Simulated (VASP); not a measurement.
# A first-principles U for ZnCu2SnSe4, part 3 of 3

What U does ZnCu2SnSe4 call for? The start is a computed cell from the Materials Project.

VASP 6.6.1, plane waves and PAW; the level of theory is named at each step.

Still holding for the runs below: The gap is under twice the smearing width, so the edge states are partly filled and the run can't tell a small gap from a semimetal.

So far. Step 6 (Shifted potential, relaxed density, alpha -0.1): The run ends at a pressure of 0.18 GPa, with forces up to 0.095 eV/Å. Step 7 (Shifted potential, frozen density, alpha 0.1): Energy at zero smearing: -30.53146 eV.

## Step 8: Shifted potential, relaxed density, alpha 0.1

Level of this step: PBE, with a shift of one shell's potential, spin-polarised from a ferromagnetic start; plane waves and PAW (Cu, Cu, Sn, Se, Zn) (VASP).

The input, INCAR:

```
SYSTEM = ZnCu2SnSe4
PREC = Normal
ENCUT = 360
EDIFF = 1E-06
NELM = 150
ISMEAR = 0
SIGMA = 0.05
LREAL = .FALSE.
ALGO = Normal
GGA = PE
NBANDS = 40
ISPIN = 2
MAGMOM = 0.6 0.6 0 0 0 0 0 0
LASPH = .TRUE.
LMAXMIX = 4
LORBIT = 11
LWAVE = .FALSE.
LCHARG = .FALSE.
KPAR = 2
AMIX = 0.2
BMIX = 1E-04
AMIX_MAG = 0.8
BMIX_MAG = 1E-04
LDAU = .TRUE.
LDAUTYPE = 3
LDAUL = 2 -1 -1 -1 -1
LDAUU = 0.1 0 0 0 0
LDAUJ = 0.1 0 0 0 0
```

The input, POSCAR:

```
ZnCu2SnSe4
1.0
   -2.8856370000      2.8856370000      5.7398310000
    2.8856370000     -2.8856370000      5.7398310000
    2.8856370000      2.8856370000     -5.7398310000
Cu Cu Sn Se Zn
1 1 1 4 1
Direct
    0.0000000000      0.0000000000      0.0000000000
    0.2500000000      0.7500000000      0.5000000000
    0.5000000000      0.5000000000      0.0000000000
    0.3634660000      0.8897130000      0.9932200000
    0.8964930000      0.3702460000      0.0067800000
    0.1102870000      0.1035070000      0.4737530000
    0.6297540000      0.6365340000      0.5262470000
    0.7500000000      0.2500000000      0.5000000000
```

The input, KPOINTS:

```
Automatic mesh
0
Gamma
4 4 4
0 0 0
```

The projector-augmented-wave data sets are Cu, Cu, Sn, Se and Zn (PBE family, release 64).

Started as:

```bash
> mpirun -np 2 vasp_std
```

The log of the run:

```text
[... set-up lines as in an earlier step ...]
 entering main loop
       N       E                     dE             d eps       ncg     rms          rms(c)
DAV:   1    -0.305317509781E+02   -0.30532E+02   -0.31143E-03  3880   0.196E+00    0.136E-01
DAV:   2    -0.305314041786E+02    0.34680E-03   -0.28341E-03  3400   0.181E+00    0.260E-02
DAV:   3    -0.305314098585E+02   -0.56799E-05   -0.20585E-04  3480   0.271E-01    0.128E-02
DAV:   4    -0.305314079976E+02    0.18609E-05   -0.19615E-05  2976   0.670E-02    0.104E-02
DAV:   5    -0.305314058434E+02    0.21542E-05   -0.84652E-06  3216   0.473E-02    0.345E-03
DAV:   6    -0.305314057455E+02    0.97874E-07   -0.15386E-06  1616   0.334E-02
   1 F= -.30531406E+02 E0= -.30530920E+02  d E =-.971244E-03  mag=    -0.0000
```

Wall time 44 s (2 MPI ranks of AMD EPYC 7R43, shared host); peak memory 0.57 GiB; 86 s of CPU time.

OUTCAR, selected parts (step 8):

```text
  Total        0.1403940      0.1403940      0.2654941      0.0000000      0.0000000      0.0000000
  in kB        1.1765668      1.1765668      2.2249641      0.0000003      0.0000000      0.0000000
  external PRESSURE =       1.5260325 kB  Pullay stress =       0.0000000 kB

 POSITION                                       TOTAL-FORCE (eV/Angst)
 -----------------------------------------------------------------------------------
      0.00000      0.00000      0.00000         0.000000      0.000000     -0.000000
      2.88564     -0.00000      2.86992         0.000000      0.000000     -0.000000
      0.00000      0.00000      5.73983         0.000000      0.000000     -0.000000
      4.38463      1.34751      1.49212        -0.018732     -0.085155      0.019413
     -1.49899      1.53812      7.23195         0.018732      0.085155      0.019413
      1.34751      1.38664     -1.49212        -0.085155      0.018732     -0.019413
      1.53812      1.49899      4.24771         0.085155     -0.018732     -0.019413
     -0.00000      2.88564      2.86992         0.000000      0.000000     -0.000000
 -----------------------------------------------------------------------------------
    total drift:                                0.000228      0.000231      0.000162

  FREE ENERGIE OF THE ION-ELECTRON SYSTEM (eV)
  ---------------------------------------------------
  free  energy   TOTEN  =       -30.5314057455 eV

  energy  without entropy=      -30.5304345012  energy(sigma->0) =      -30.53092012

 magnetization (x)
# of ion       s       p       d       tot
------------------------------------------
    1        0.000   0.000   0.000   0.000
    2       -0.000   0.000   0.000   0.000
    3        0.000  -0.000  -0.000  -0.000
    4        0.000   0.000  -0.000   0.000
    5        0.000   0.000  -0.000   0.000
    6        0.000   0.000  -0.000   0.000
    7        0.000   0.000  -0.000   0.000
    8        0.000  -0.000  -0.000  -0.000
--------------------------------------------------
tot          0.000   0.000   0.000   0.000

[... 2 parts as in an earlier step ...]

[... 1 further part left out ...]
[key lines of the parts left out:]
E-fermi :   3.2192
```

Energy at zero smearing: -30.53092 eV.

The run ends at a pressure of 0.15 GPa, with forces up to 0.089 eV/Å.

## Step 9: Shifted potential, frozen density, alpha 0.2

INCAR: that of step 8 with these lines changed.

```diff
@@ -26,3 +26,4 @@
 LDAUL = 2 -1 -1 -1 -1
-LDAUU = 0.1 0 0 0 0
-LDAUJ = 0.1 0 0 0 0
+LDAUU = 0.2 0 0 0 0
+LDAUJ = 0.2 0 0 0 0
+ICHARG = 11
```

POSCAR is that of step 8.

KPOINTS is that of step 8.

The WAVECAR or CHGCAR of an earlier step is read.

Started as:

```bash
> mpirun -np 2 vasp_std
```

The log of the run:

```text
[... set-up lines as in an earlier step ...]
 entering main loop
       N       E                     dE             d eps       ncg     rms          rms(c)
DAV:   1    -0.314618627709E+02   -0.31462E+02   -0.13359E-02  3808   0.404E+00
DAV:   2    -0.314623891313E+02   -0.52636E-03   -0.52636E-03  2560   0.334E-01
DAV:   3    -0.314623919416E+02   -0.28103E-05   -0.28103E-05  3016   0.345E-02
DAV:   4    -0.314623919620E+02   -0.20417E-07   -0.20549E-07  1680   0.302E-03
   1 F= -.31462392E+02 E0= -.31461906E+02  d E =-.971466E-03  mag=    -0.0001
```

Run time: 25 s. Hardware: 2 MPI ranks; peak memory 0.54 GiB; 48 s of CPU time.

OUTCAR, selected parts (step 9):

```text
  Total        4.1373408      4.1373408      4.2426957      0.0000000      0.0000000      0.0000000
  in kB       34.6728376     34.6728376     35.5557606      0.0000004      0.0000000      0.0000000
  external PRESSURE =      34.9671452 kB  Pullay stress =       0.0000000 kB

 POSITION                                       TOTAL-FORCE (eV/Angst)
 -----------------------------------------------------------------------------------
      0.00000      0.00000      0.00000         0.000000      0.000000     -0.000000
      2.88564     -0.00000      2.86992        -0.000000      0.000000     -0.000000
      0.00000      0.00000      5.73983        -0.000000      0.000000     -0.000000
      4.38463      1.34751      1.49212        -0.033698     -0.071402      0.029039
     -1.49899      1.53812      7.23195         0.033698      0.071402      0.029039
      1.34751      1.38664     -1.49212        -0.071402      0.033698     -0.029039
      1.53812      1.49899      4.24771         0.071402     -0.033698     -0.029039
     -0.00000      2.88564      2.86992        -0.000000      0.000000     -0.000000
 -----------------------------------------------------------------------------------
    total drift:                                0.000229      0.000231      0.000162

  FREE ENERGIE OF THE ION-ELECTRON SYSTEM (eV)
  ---------------------------------------------------
  free  energy   TOTEN  =       -31.4623919620 eV

  energy  without entropy=      -31.4614204955  energy(sigma->0) =      -31.46190623

[... 3 parts as in an earlier step ...]

[... 1 further part left out ...]
[key lines of the parts left out:]
E-fermi :   3.1902
```

Energy at zero smearing: -31.46191 eV.

## Step 10: Shifted potential, relaxed density, alpha 0.2

INCAR: that of step 9 with these lines changed.

```diff
@@ -28,2 +28 @@
 LDAUJ = 0.2 0 0 0 0
-ICHARG = 11
```

POSCAR is that of step 9.

KPOINTS is that of step 9.

Started as:

```bash
> mpirun -np 2 vasp_std
```

The log of the run:

```text
[... set-up lines as in an earlier step ...]
 entering main loop
       N       E                     dE             d eps       ncg     rms          rms(c)
DAV:   1    -0.314617317081E+02   -0.31462E+02   -0.12852E-02  3840   0.399E+00    0.275E-01
DAV:   2    -0.314602631428E+02    0.14686E-02   -0.11148E-02  3344   0.357E+00    0.479E-02
DAV:   3    -0.314603059725E+02   -0.42830E-04   -0.87608E-04  3352   0.468E-01    0.257E-02
DAV:   4    -0.314602977836E+02    0.81888E-05   -0.68166E-05  3360   0.136E-01    0.205E-02
DAV:   5    -0.314602909342E+02    0.68494E-05   -0.29975E-05  3296   0.733E-02    0.724E-03
DAV:   6    -0.314602906544E+02    0.27981E-06   -0.51940E-06  2520   0.419E-02
   1 F= -.31460291E+02 E0= -.31459806E+02  d E =-.968786E-03  mag=     0.0000
```

Elapsed: 41 s, on 2 MPI ranks; peak memory 0.57 GiB; 81 s of CPU time.

From OUTCAR (step 10):

```text
  Total        0.1147638      0.1147638      0.2426321      0.0000000      0.0000000      0.0000000
  in kB        0.9617741      0.9617741      2.0333695      0.0000002      0.0000000      0.0000000
  external PRESSURE =       1.3189726 kB  Pullay stress =       0.0000000 kB

 POSITION                                       TOTAL-FORCE (eV/Angst)
 -----------------------------------------------------------------------------------
      0.00000      0.00000      0.00000         0.000000      0.000000      0.000000
      2.88564     -0.00000      2.86992         0.000000      0.000000      0.000000
      0.00000      0.00000      5.73983         0.000000     -0.000000      0.000000
      4.38463      1.34751      1.49212        -0.022479     -0.080920      0.020224
     -1.49899      1.53812      7.23195         0.022479      0.080920      0.020224
      1.34751      1.38664     -1.49212        -0.080920      0.022479     -0.020224
      1.53812      1.49899      4.24771         0.080920     -0.022479     -0.020224
     -0.00000      2.88564      2.86992        -0.000000      0.000000      0.000000
 -----------------------------------------------------------------------------------
    total drift:                                0.000228      0.000231      0.000162

  FREE ENERGIE OF THE ION-ELECTRON SYSTEM (eV)
  ---------------------------------------------------
  free  energy   TOTEN  =       -31.4602906544 eV

  energy  without entropy=      -31.4593218680  energy(sigma->0) =      -31.45980626

 magnetization (x)
# of ion       s       p       d       tot
------------------------------------------
    1        0.000   0.000   0.000   0.000
    2        0.000   0.000   0.000   0.000
    3       -0.000  -0.000  -0.000  -0.000
    4        0.000   0.000  -0.000   0.000
    5        0.000   0.000  -0.000   0.000
    6        0.000   0.000  -0.000   0.000
    7        0.000   0.000  -0.000   0.000
    8        0.000  -0.000   0.000  -0.000
--------------------------------------------------
tot          0.000   0.000   0.000   0.000

[... 2 parts as in an earlier step ...]

[... 1 further part left out ...]
[key lines of the parts left out:]
E-fermi :   3.2113
```

Energy at zero smearing: -31.45981 eV.

The run ends at a pressure of 0.13 GPa, with forces up to 0.086 eV/Å.

## Step 11: Summary

This step: linear-response U, PBE; plane waves and PAW (VASP 6.6.1).

No new run; the numbers come from the runs before.

This step gave:

```yaml
bare_response: 0.1950 e/eV
screened_response: 0.08200 e/eV
u_from_linear_response: 7.067 eV
```

The electrons in the shell of the shifted atom by potential shift:

```csv
potential shift (eV),frozen density (e),relaxed density (e)
-0.200,9.22,9.24
-0.100,9.24,9.25
0.000,9.26,9.26
0.100,9.28,9.27
0.200,9.29,9.27
```

## Step 12: Results

```
U from linear response : 7.07 eV
bare response          : 0.195 e/eV
screened response      : 0.0820 e/eV
```

Linear response gives U = 7.1 eV for the d shell of Cu. U = 1/χ − 1/χ₀, with χ the screened and χ₀ the bare slope of the shell's charge; in this program a positive shift raises the charge. The charges are printed to three decimals, which adds noise to both slopes. The value belongs to this projector sphere, magnetic state and cell; a small cell changes it, since the images are shifted too. The bare response exceeds the screened one, as it must for a positive U.

[Lines on the potential files, build, host, timing and source positions are cut from VASP's logs without a mark.]

[Logs are printed without paths, hosts, clocks, repeated set-up lines and the standing remarks that a program may print on its own settings, such as how far it seeks lower states.]

[Hosts, paths, dates, database ids (printed as entryN), source tags and the programs' standing remarks are cut or masked in the printed files.]

[Runs that stopped without an error message from VASP are left out.]

[In band tables of VASP the shares of atoms and orbitals are scaled to a sum of 1 inside the atoms' spheres.]
